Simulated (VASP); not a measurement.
# LaC2: cell size and functional, part 2 of 2

Aim: relax LaC2 at several levels of theory and compare the cells. The starting structure is a measured crystal structure from the Crystallography Open Database. The first relaxation on each setting starts from this cell expanded by 3 % in volume.

VASP 6.6.1.

Results so far: PBEsol 16.46 Å³ an atom; LDA 16.13 Å³ an atom; PBE 17.08 Å³ an atom.

## 5. Relaxation with PBEsol + D3(BJ)

Level of this step: PBEsol with D3(BJ); plane waves and PAW (La, C) (VASP).

D3 with Becke-Johnson damping keeps a finite attraction at short range. This run starts from the cell of an earlier relaxation, which isn't shown; the restart sets up the plane waves anew.

INCAR reads:

```
SYSTEM = LaC2
PREC = Accurate
ENCUT = 520
EDIFF = 1E-06
NELM = 100
ISMEAR = 1
SIGMA = 0.15
LREAL = .FALSE.
ALGO = Normal
GGA = PS
IVDW = 12
NBANDS = 15
LORBIT = 11
LWAVE = .FALSE.
LCHARG = .FALSE.
KPAR = 4
IBRION = 2
NSW = 50
ISIF = 3
EDIFFG = -0.006
```

POSCAR reads:

```
LaC2
1.0
   -1.9252024483      1.9252024483      3.2465060841
    1.9252024483     -1.9252024483      3.2465060841
    1.9252024483      1.9252024483     -3.2465060841
La C
1 2
Direct
    0.0000000000      0.0000000000      0.0000000000
    0.5998082388      0.5998082388      0.0000000000
    0.4001917612      0.4001917612      0.0000000000
```

KPOINTS reads:

```
Automatic mesh
0
Gamma
12 12 12
0 0 0
```

Potentials, in the order of the species: La and C (PBE family, release 64).

The run is started by

```bash
$ mpirun -np 4 vasp_std
```

Log:

```text
[banner, memory and clock lines left out]
running    4 mpi-ranks, on    1 nodes
[...]
[... a notice as in an earlier step ...]

 LDA part: xc-table for (Slater+PW92), standard interpolation
 POSCAR, INCAR and KPOINTS ok, starting setup
[...]
entering main loop
       N       E                     dE             d eps       ncg     rms          rms(c)
DAV:   1     0.157685469743E+03    0.15769E+03   -0.71581E+03  4962   0.172E+03
DAV:   2    -0.212352609357E+01   -0.15981E+03   -0.15303E+03  6859   0.257E+02
DAV:   3    -0.262806679671E+02   -0.24157E+02   -0.23009E+02  8312   0.123E+02
DAV:   4    -0.273420120578E+02   -0.10613E+01   -0.10558E+01  7507   0.272E+01
[...]
DAV:  13    -0.249993334670E+02   -0.81884E-05   -0.45777E-05  8818   0.460E-02    0.766E-03
DAV:  14    -0.249993348191E+02   -0.13521E-05   -0.14163E-05  6825   0.274E-02    0.167E-03
DAV:  15    -0.249993349379E+02   -0.11875E-06   -0.14036E-06  6059   0.148E-02
   1 F= -.25765815E+02 E0= -.25765701E+02  d E =-.257658E+02
[...]
N       E                     dE             d eps       ncg     rms          rms(c)
DAV:   1    -0.249996642867E+02   -0.32947E-03   -0.14068E-03  7869   0.507E-01    0.237E-02
DAV:   2    -0.249996487743E+02    0.15512E-04   -0.62513E-05  8250   0.943E-02    0.119E-02
DAV:   3    -0.249996452069E+02    0.35674E-05   -0.18173E-05  8344   0.466E-02    0.380E-03
DAV:   4    -0.249996447295E+02    0.47740E-06   -0.44633E-06  7718   0.184E-02
   2 F= -.25765789E+02 E0= -.25765682E+02  d E =0.262906E-04
 trial-energy change:    0.000026  1 .order    0.000025   -0.000011    0.000061
 step:   0.1574(harm=  0.1574)  dis= 0.00005  next Energy=   -25.765816 (dE=-0.891E-06)
[...]
N       E                     dE             d eps       ncg     rms          rms(c)
DAV:   1    -0.249994024495E+02    0.24276E-03   -0.10347E-03  7838   0.434E-01    0.200E-02
DAV:   2    -0.249993911487E+02    0.11301E-04   -0.48094E-05  8222   0.822E-02    0.100E-02
DAV:   3    -0.249993884621E+02    0.26866E-05   -0.13830E-05  8344   0.409E-02    0.313E-03
DAV:   4    -0.249993885419E+02   -0.79846E-07   -0.30297E-06  6627   0.162E-02
   3 F= -.25765816E+02 E0= -.25765704E+02  d E =-.689291E-06
[...]
reached required accuracy - stopping structural energy minimisation
```

Run time: 49 s. Hardware: 4 MPI ranks of Intel Xeon Platinum 8488C (Sapphire Rapids), shared host; peak memory 1.2 GiB.

OUTCAR, selected parts (step 5):

```text
 Edisp (eV)   -0.76614

 Edisp (eV)   -0.76643

  Total       0.00375     0.00375    -0.00245     0.00000    -0.00000     0.00000
  in kB       0.12498     0.12498    -0.08167     0.00000    -0.00000     0.00000
  external pressure =        0.06 kB  Pullay stress =        0.00 kB

 POSITION                                       TOTAL-FORCE (eV/Angst)
 -----------------------------------------------------------------------------------
      0.00000      0.00000      0.00000        -0.000000     -0.000000      0.000000
      0.00000      0.00000      3.89481         0.000000      0.000000     -0.003881
      0.00000      0.00000      2.59853         0.000000      0.000000      0.003881
 -----------------------------------------------------------------------------------
    total drift:                                0.000000      0.000000     -0.000000

  FREE ENERGIE OF THE ION-ELECTRON SYSTEM (eV)
  ---------------------------------------------------
  free  energy   TOTEN  =       -25.7658158925 eV

  energy  without entropy=      -25.7654792441  energy(sigma->0) =      -25.76570368

[... 2 parts as in an earlier step ...]

[... 2 further parts left out ...]
[key lines of the parts left out:]
E-fermi :   7.6322
```

With PBEsol + D3(BJ) the relaxed cell holds 16.045 Å³ an atom, -5.35 % against the measured cell, with a = 3.850 Å and c = 6.493 Å. That is -2.55 % from PBEsol. Pressures at 0.985 and 1.015 times this volume, from two more relaxations that aren't shown, give a bulk modulus of 105.6 GPa.

## 6. Relaxation with r2SCAN

r2SCAN adds the kinetic-energy density, costs more than a GGA and is run with LASPH.

Edit INCAR of step 5 so:

```diff
@@ -9,4 +9,4 @@
 ALGO = Normal
-GGA = PS
-IVDW = 12
+METAGGA = R2SCAN
+LASPH = .TRUE.
 NBANDS = 15
```

POSCAR reads:

```
LaC2
1.0
   -1.9864765142      1.9864765142      3.3185367695
    1.9864765142     -1.9864765142      3.3185367695
    1.9864765142      1.9864765142     -3.3185367695
La C
1 2
Direct
    0.0000000000      0.0000000000      0.0000000000
    0.5970000000      0.5970000000      0.0000000000
    0.4030000000      0.4030000000      0.0000000000
```

KPOINTS is that of step 5.

The run is started by

```bash
$ mpirun -np 4 vasp_std
```

Log:

```text
[banner, memory and clock lines left out]
running    4 mpi-ranks, on    1 nodes
[...]
[... a notice as in an earlier step ...]

 LDA part: xc-table for (None), standard interpolation
 POSCAR, INCAR and KPOINTS ok, starting setup
[...]
entering main loop
       N       E                     dE             d eps       ncg     rms          rms(c)
DAV:   1     0.137636096469E+03    0.13764E+03   -0.73934E+03  4954   0.172E+03
DAV:   2    -0.298915981763E+02   -0.16753E+03   -0.16177E+03  6874   0.268E+02
DAV:   3    -0.565622074489E+02   -0.26671E+02   -0.25778E+02  8305   0.130E+02
DAV:   4    -0.578154342369E+02   -0.12532E+01   -0.12492E+01  7524   0.290E+01
[...]
DAV:  19    -0.506202267463E+02    0.23011E-04   -0.17067E-04  8103   0.972E-02    0.857E-03
DAV:  20    -0.506202254871E+02    0.12591E-05   -0.16813E-05  9317   0.276E-02    0.324E-03
DAV:  21    -0.506202255995E+02   -0.11237E-06   -0.49152E-07  4918   0.498E-03
   1 F= -.50620226E+02 E0= -.50620276E+02  d E =-.506202E+02
[... from here on, the cycles between the ionic steps are left out ...]
   2 F= -.50627389E+02 E0= -.50627667E+02  d E =-.716336E-02
   3 F= -.50629600E+02 E0= -.50629817E+02  d E =-.937416E-02
   4 F= -.50624077E+02 E0= -.50624267E+02  d E =0.552240E-02
   5 F= -.50629790E+02 E0= -.50630006E+02  d E =-.190650E-03
[...]
reached required accuracy - stopping structural energy minimisation
```

It took 5.1 min on 4 MPI ranks; peak memory 1.3 GiB; 20 min of CPU time.

From OUTCAR (step 6):

```text
  Total       -0.0150337     -0.0150337      0.0101360      0.0000000     -0.0000000      0.0000000
  in kB       -0.4696794     -0.4696794      0.3166653      0.0000000     -0.0000000      0.0000000
  external PRESSURE =      -0.2075645 kB  Pullay stress =       0.0000000 kB

 POSITION                                       TOTAL-FORCE (eV/Angst)
 -----------------------------------------------------------------------------------
      0.00000      0.00000     -0.00000        -0.000000     -0.000000      0.000000
      0.00000      0.00000      3.92905        -0.000000     -0.000000     -0.005698
      0.00000      0.00000      2.63891         0.000000      0.000000      0.005698
 -----------------------------------------------------------------------------------
    total drift:                               -0.000000     -0.000000     -0.000000

  FREE ENERGIE OF THE ION-ELECTRON SYSTEM (eV)
  ---------------------------------------------------
  free  energy   TOTEN  =       -50.6297904096 eV

  energy  without entropy=      -50.6304370933  energy(sigma->0) =      -50.63000597

[... 2 parts as in an earlier step ...]

[... 2 further parts left out ...]
[key lines of the parts left out:]
E-fermi :   7.4753
```

With r2SCAN the relaxed cell holds 17.094 Å³ an atom, +0.84 % against the measured cell, with a = 3.952 Å and c = 6.568 Å. That is +3.82 % from PBEsol. Pressures at 0.985 and 1.015 times this volume, from two more relaxations that aren't shown, give a bulk modulus of 93.2 GPa.

## 7. Relaxation with r2SCAN + rVV10

rVV10 adds a nonlocal correlation energy for dispersion.

Edit INCAR of step 6 so:

```diff
@@ -10,2 +10,6 @@
 METAGGA = R2SCAN
+LUSE_VDW = .TRUE.
+IVDW_NL = 2
+BPARAM = 11.95
+CPARAM = 0.0093
 LASPH = .TRUE.
```

POSCAR is that of step 6.

KPOINTS is that of step 6.

The run is started by

```bash
$ mpirun -np 4 vasp_std
```

Log:

```text
[banner, memory and clock lines left out]
running    4 mpi-ranks, on    1 nodes
[...]
|                                                                             |
|               ----> ADVICE to this user running VASP <----                  |
|                                                                             |
|     You have switched on vdW-DFT.                                           |
|     This routine was written and supplied by Jiri Klimes. We recommend      |
|     that you carefully read and cite the following publications:            |
|       J. Klimes, D.R. Bowler, A. Michelides                                 |
|          J. Phys.: Cond Matt. 22 022201 (2010)                              |
|       J. Klimes, D.R. Bowler, A. Michelides                                 |
|          Phys. Rev. B. 83, 195131 (2011)                                    |
|     and references therein.                                                 |
|                                                                             |

[...]
Total rVV10 correction in eV:      0.3398099    19.4988911
Total rVV10 correction in eV:      0.3398099    19.4988911
DAV:  21    -0.502795903858E+02    0.95876E-06   -0.11289E-06  5140   0.109E-02
Total rVV10 correction in eV:      0.3398091    19.4988942
Total rVV10 correction in eV:      0.3398091    19.4988942
Total rVV10 correction in eV:      0.3398091    19.4988942
Total rVV10 correction in eV:      0.3398091    19.4988942
Total rVV10 correction in eV:      0.3398206    19.4989017
Total rVV10 correction in eV:      0.3398206    19.4989017
Total rVV10 correction in eV:      0.3398206    19.4989017
Total rVV10 correction in eV:      0.3398206    19.4989017
   1 F= -.50279590E+02 E0= -.50279608E+02  d E =-.502796E+02
[... from here on, the cycles between the ionic steps are left out ...]
   2 F= -.50291616E+02 E0= -.50291890E+02  d E =-.120261E-01
   3 F= -.50295483E+02 E0= -.50295696E+02  d E =-.158926E-01
   4 F= -.50283147E+02 E0= -.50283273E+02  d E =0.123361E-01
   5 F= -.50295866E+02 E0= -.50296072E+02  d E =-.382913E-03
   6 F= -.50295927E+02 E0= -.50296113E+02  d E =-.612386E-04
 trial-energy change:   -0.000061  1 .order   -0.000063   -0.000111   -0.000014
 step:   0.8906(harm=  0.8906)  dis= 0.00050  next Energy=   -50.295929 (dE=-0.636E-04)
 reached required accuracy - stopping structural energy minimisation
```

Wall time 9.4 min (4 MPI ranks); peak memory 1.8 GiB; 38 min of CPU time.

OUTCAR, selected parts (step 7):

```text
  Total       -0.0089100     -0.0089100      0.0034384      0.0000000      0.0000000      0.0000000
  in kB       -0.2808905     -0.2808905      0.1083965      0.0000000      0.0000000      0.0000000
  external PRESSURE =      -0.1511282 kB  Pullay stress =       0.0000000 kB

 POSITION                                       TOTAL-FORCE (eV/Angst)
 -----------------------------------------------------------------------------------
      0.00000      0.00000      0.00000         0.000000      0.000000     -0.000000
      0.00000      0.00000      3.92568         0.000000      0.000000     -0.000489
      1.96807      1.96807     -0.64539        -0.000000     -0.000000      0.000489
 -----------------------------------------------------------------------------------
    total drift:                               -0.000000     -0.000000      0.000000

  FREE ENERGIE OF THE ION-ELECTRON SYSTEM (eV)
  ---------------------------------------------------
  free  energy   TOTEN  =       -50.2959271164 eV

  energy  without entropy=      -50.2964857008  energy(sigma->0) =      -50.29611331

[... 2 parts as in an earlier step ...]

[... 2 further parts left out ...]
[key lines of the parts left out:]
E-fermi :   7.5137
```

With r2SCAN + rVV10 the relaxed cell holds 16.941 Å³ an atom, -0.07 % against the measured cell, with a = 3.936 Å and c = 6.561 Å. That is +2.89 % from PBEsol. Pressures at 0.985 and 1.015 times this volume, from two more relaxations that aren't shown, give a bulk modulus of 96.4 GPa.

## 8. Relaxation with optB86b-vdW

optB86b-vdW pairs nonlocal correlation with a less repulsive exchange of B86b form. This run starts from the cell of an earlier relaxation, which isn't shown; the restart sets up the plane waves anew.

Edit INCAR of step 7 so:

```diff
@@ -9,7 +9,7 @@
 ALGO = Normal
-METAGGA = R2SCAN
+GGA = MK
+AGGAC = 0
 LUSE_VDW = .TRUE.
-IVDW_NL = 2
-BPARAM = 11.95
-CPARAM = 0.0093
+PARAM1 = 0.1234
+PARAM2 = 1
 LASPH = .TRUE.
```

POSCAR reads:

```
LaC2
1.0
   -1.9586253394      1.9586253394      3.2798995369
    1.9586253394     -1.9586253394      3.2798995369
    1.9586253394      1.9586253394     -3.2798995369
La C
1 2
Direct
    0.0000000000      0.0000000000      0.0000000000
    0.5988823348      0.5988823348      0.0000000000
    0.4011176652      0.4011176652      0.0000000000
```

KPOINTS is that of step 7.

The run is started by

```bash
$ mpirun -np 4 vasp_std
```

Log:

```text
[banner, memory and clock lines left out]
running    4 mpi-ranks, on    1 nodes
[...]
[... a notice as in an earlier step ...]

 [... a notice as in an earlier step ...]

 LDA part: xc-table for (Slater+PW92), standard interpolation
 POSCAR, INCAR and KPOINTS ok, starting setup
[...]
entering main loop
       N       E                     dE             d eps       ncg     rms          rms(c)
DAV:   1     0.163388291836E+03    0.16339E+03   -0.72375E+03  4994   0.170E+03
DAV:   2     0.387241653648E+01   -0.15952E+03   -0.15191E+03  6814   0.253E+02
DAV:   3    -0.211430157313E+02   -0.25015E+02   -0.23948E+02  8238   0.127E+02
DAV:   4    -0.222939702799E+02   -0.11510E+01   -0.11447E+01  7466   0.278E+01
[...]
DAV:  11    -0.198012701172E+02   -0.64753E-04   -0.24947E-04  8266   0.133E-01    0.263E-02
DAV:  12    -0.198012788384E+02   -0.87212E-05   -0.32186E-05  8303   0.618E-02    0.553E-03
DAV:  13    -0.198012792065E+02   -0.36805E-06   -0.60763E-06  7505   0.267E-02
   1 F= -.19801279E+02 E0= -.19801270E+02  d E =-.198013E+02
[...]
reached required accuracy - stopping structural energy minimisation
```

The job ended after 57 s (4 MPI ranks; peak memory 1.9 GiB; 3.6 min of CPU time).

OUTCAR, selected parts (step 8):

```text
  Total       -0.0018083     -0.0018083     -0.0058750      0.0000000      0.0000000      0.0000000
  in kB       -0.0575661     -0.0575661     -0.1870246      0.0000000      0.0000000      0.0000000
  external PRESSURE =      -0.1007189 kB  Pullay stress =       0.0000000 kB

 POSITION                                       TOTAL-FORCE (eV/Angst)
 -----------------------------------------------------------------------------------
      0.00000      0.00000      0.00000         0.000000      0.000000      0.000000
      0.00000      0.00000      3.92855        -0.000000     -0.000000      0.001059
      0.00000      0.00000      2.63125        -0.000000     -0.000000     -0.001059
 -----------------------------------------------------------------------------------
    total drift:                                0.000000      0.000000     -0.000000

  FREE ENERGIE OF THE ION-ELECTRON SYSTEM (eV)
  ---------------------------------------------------
  free  energy   TOTEN  =       -19.8012792065 eV

  energy  without entropy=      -19.8012502451  energy(sigma->0) =      -19.80126955

[... 2 parts as in an earlier step ...]

[... 2 further parts left out ...]
[key lines of the parts left out:]
E-fermi :   7.3846
```

With optB86b-vdW the relaxed cell holds 16.777 Å³ an atom, -1.03 % against the measured cell, with a = 3.917 Å and c = 6.560 Å. That is +1.89 % from PBEsol. Pressures at 0.985 and 1.015 times this volume, from two more relaxations that aren't shown, give a bulk modulus of 95.9 GPa.

## 9. Relaxation with AM05

AM05 is built from the electron gas and the surface model, and does well on lattice constants. This run starts from the cell of an earlier relaxation, which isn't shown; the restart sets up the plane waves anew.

Edit INCAR of step 8 so:

```diff
@@ -9,8 +9,3 @@
 ALGO = Normal
-GGA = MK
-AGGAC = 0
-LUSE_VDW = .TRUE.
-PARAM1 = 0.1234
-PARAM2 = 1
-LASPH = .TRUE.
+GGA = AM
 NBANDS = 15
```

POSCAR reads:

```
LaC2
1.0
   -1.9474664354      1.9474664354      3.2662253352
    1.9474664354     -1.9474664354      3.2662253352
    1.9474664354      1.9474664354     -3.2662253352
La C
1 2
Direct
    0.0000000000      0.0000000000      0.0000000000
    0.5993527029      0.5993527029      0.0000000000
    0.4006472971      0.4006472971      0.0000000000
```

KPOINTS is that of step 8.

The run is started by

```bash
$ mpirun -np 4 vasp_std
```

Log:

```text
[... set-up lines as in an earlier step ...]
 entering main loop
       N       E                     dE             d eps       ncg     rms          rms(c)
DAV:   1     0.157594759610E+03    0.15759E+03   -0.71440E+03  4962   0.169E+03
DAV:   2    -0.128082459045E+01   -0.15888E+03   -0.15280E+03  6835   0.256E+02
DAV:   3    -0.255078335213E+02   -0.24227E+02   -0.23098E+02  8313   0.125E+02
DAV:   4    -0.266050693226E+02   -0.10972E+01   -0.10841E+01  7443   0.272E+01
[...]
DAV:  14    -0.243171064373E+02   -0.34810E-05   -0.26148E-05  8618   0.355E-02    0.267E-03
DAV:  15    -0.243171067139E+02   -0.27658E-06   -0.10994E-05  7244   0.227E-02    0.170E-03
DAV:  16    -0.243171071115E+02   -0.39764E-06   -0.22101E-06  6745   0.141E-02
   1 F= -.24317107E+02 E0= -.24317067E+02  d E =-.243171E+02
[...]
reached required accuracy - stopping structural energy minimisation
```

The job ended after 39 s (4 MPI ranks; peak memory 1.1 GiB).

Parts of OUTCAR (step 9):

```text
  Total       -0.0087351     -0.0087351     -0.0137331      0.0000000      0.0000000      0.0000000
  in kB       -0.2824432     -0.2824432     -0.4440500      0.0000000      0.0000000      0.0000000
  external PRESSURE =      -0.3363121 kB  Pullay stress =       0.0000000 kB

 POSITION                                       TOTAL-FORCE (eV/Angst)
 -----------------------------------------------------------------------------------
      0.00000      0.00000      0.00000        -0.000000     -0.000000     -0.000000
      0.00000      0.00000      3.91524         0.000000      0.000000      0.001433
      0.00000      0.00000      2.61721         0.000000      0.000000     -0.001433
 -----------------------------------------------------------------------------------
    total drift:                               -0.000000     -0.000000      0.000000

  FREE ENERGIE OF THE ION-ELECTRON SYSTEM (eV)
  ---------------------------------------------------
  free  energy   TOTEN  =       -24.3171071115 eV

  energy  without entropy=      -24.3169876277  energy(sigma->0) =      -24.31706728

[... 2 parts as in an earlier step ...]

[... 2 further parts left out ...]
[key lines of the parts left out:]
E-fermi :   7.4609
```

With AM05 the relaxed cell holds 16.517 Å³ an atom, -2.57 % against the measured cell, with a = 3.895 Å and c = 6.532 Å. That is +0.31 % from PBEsol. Pressures at 0.985 and 1.015 times this volume, from two more relaxations that aren't shown, give a bulk modulus of 95.8 GPa.

## 10. All runs side by side

```csv
level,volume (Å³/atom),against the measured cell (%),a (Å),c (Å),bulk modulus (GPa),pressure left (GPa),core minutes
PBEsol,16.465,-2.87,3.8899,6.5289,98.9,-0.01,15.4
LDA,16.128,-4.86,3.8603,6.4938,105.2,0.0,14.7
PBE,17.079,0.75,3.9488,6.5717,88.8,0.0,10.7
PBEsol + D3(BJ),16.045,-5.35,3.8504,6.4933,105.6,0.01,18.3
r2SCAN,17.094,0.84,3.9517,6.568,93.2,-0.02,20.3
r2SCAN + rVV10,16.941,-0.07,3.9361,6.5606,96.4,-0.02,37.7
optB86b-vdW,16.777,-1.03,3.9173,6.5598,95.9,-0.01,38.6
AM05,16.517,-2.57,3.8949,6.5325,95.8,-0.03,17.3
```

Core minutes are wall time times ranks, summed over the relaxations behind a row (those for a bulk modulus apart), on shared hosts.

## 11. What came out

```yaml
volume_pbesol: 16.46 Å³/atom
volume_lda: 16.13 Å³/atom
volume_pbe: 17.08 Å³/atom
volume_pbesol_d3_bj: 16.04 Å³/atom
volume_r2scan: 17.09 Å³/atom
volume_r2scan_rvv10: 16.94 Å³/atom
volume_optb86b_vdw: 16.78 Å³/atom
volume_am05: 16.52 Å³/atom
```

**Reading.** Across 8 levels the volume of LaC2 spans 6.5 %, from 16.04 Å³ an atom (PBEsol + D3(BJ)) to 17.09 Å³ (r2SCAN). Against the measured volume of the starting structure, r2SCAN + rVV10 comes nearest (-0.1 %) and PBEsol + D3(BJ) lies farthest (-5.3 %). The measured cell holds zero-point expansion and, unless it was taken cold, thermal expansion, which the runs lack, so small differences decide nothing. Adding D3(BJ) to PBEsol changes the volume by -2.6 %. Adding rVV10 to r2SCAN changes the volume by -0.9 %. The bulk modulus goes from 88.8 GPa (PBE) to 105.6 GPa (PBEsol + D3(BJ)). LASPH is on in some of these runs and off in others, which adds a little to the differences. All runs keep the symmetry of the start, so they can't find a distortion of lower symmetry. Further runs on this material are not shown.

[Lines on the potential files, build, host, timing and source positions are cut from VASP's logs without a mark.]

[Logs are printed without paths, hosts, clocks, repeated set-up lines and the standing remarks that a program may print on its own settings, such as how far it seeks lower states.]

[Hosts, paths, dates, database ids (printed as entryN), source tags and the programs' standing remarks are cut or masked in the printed files.]
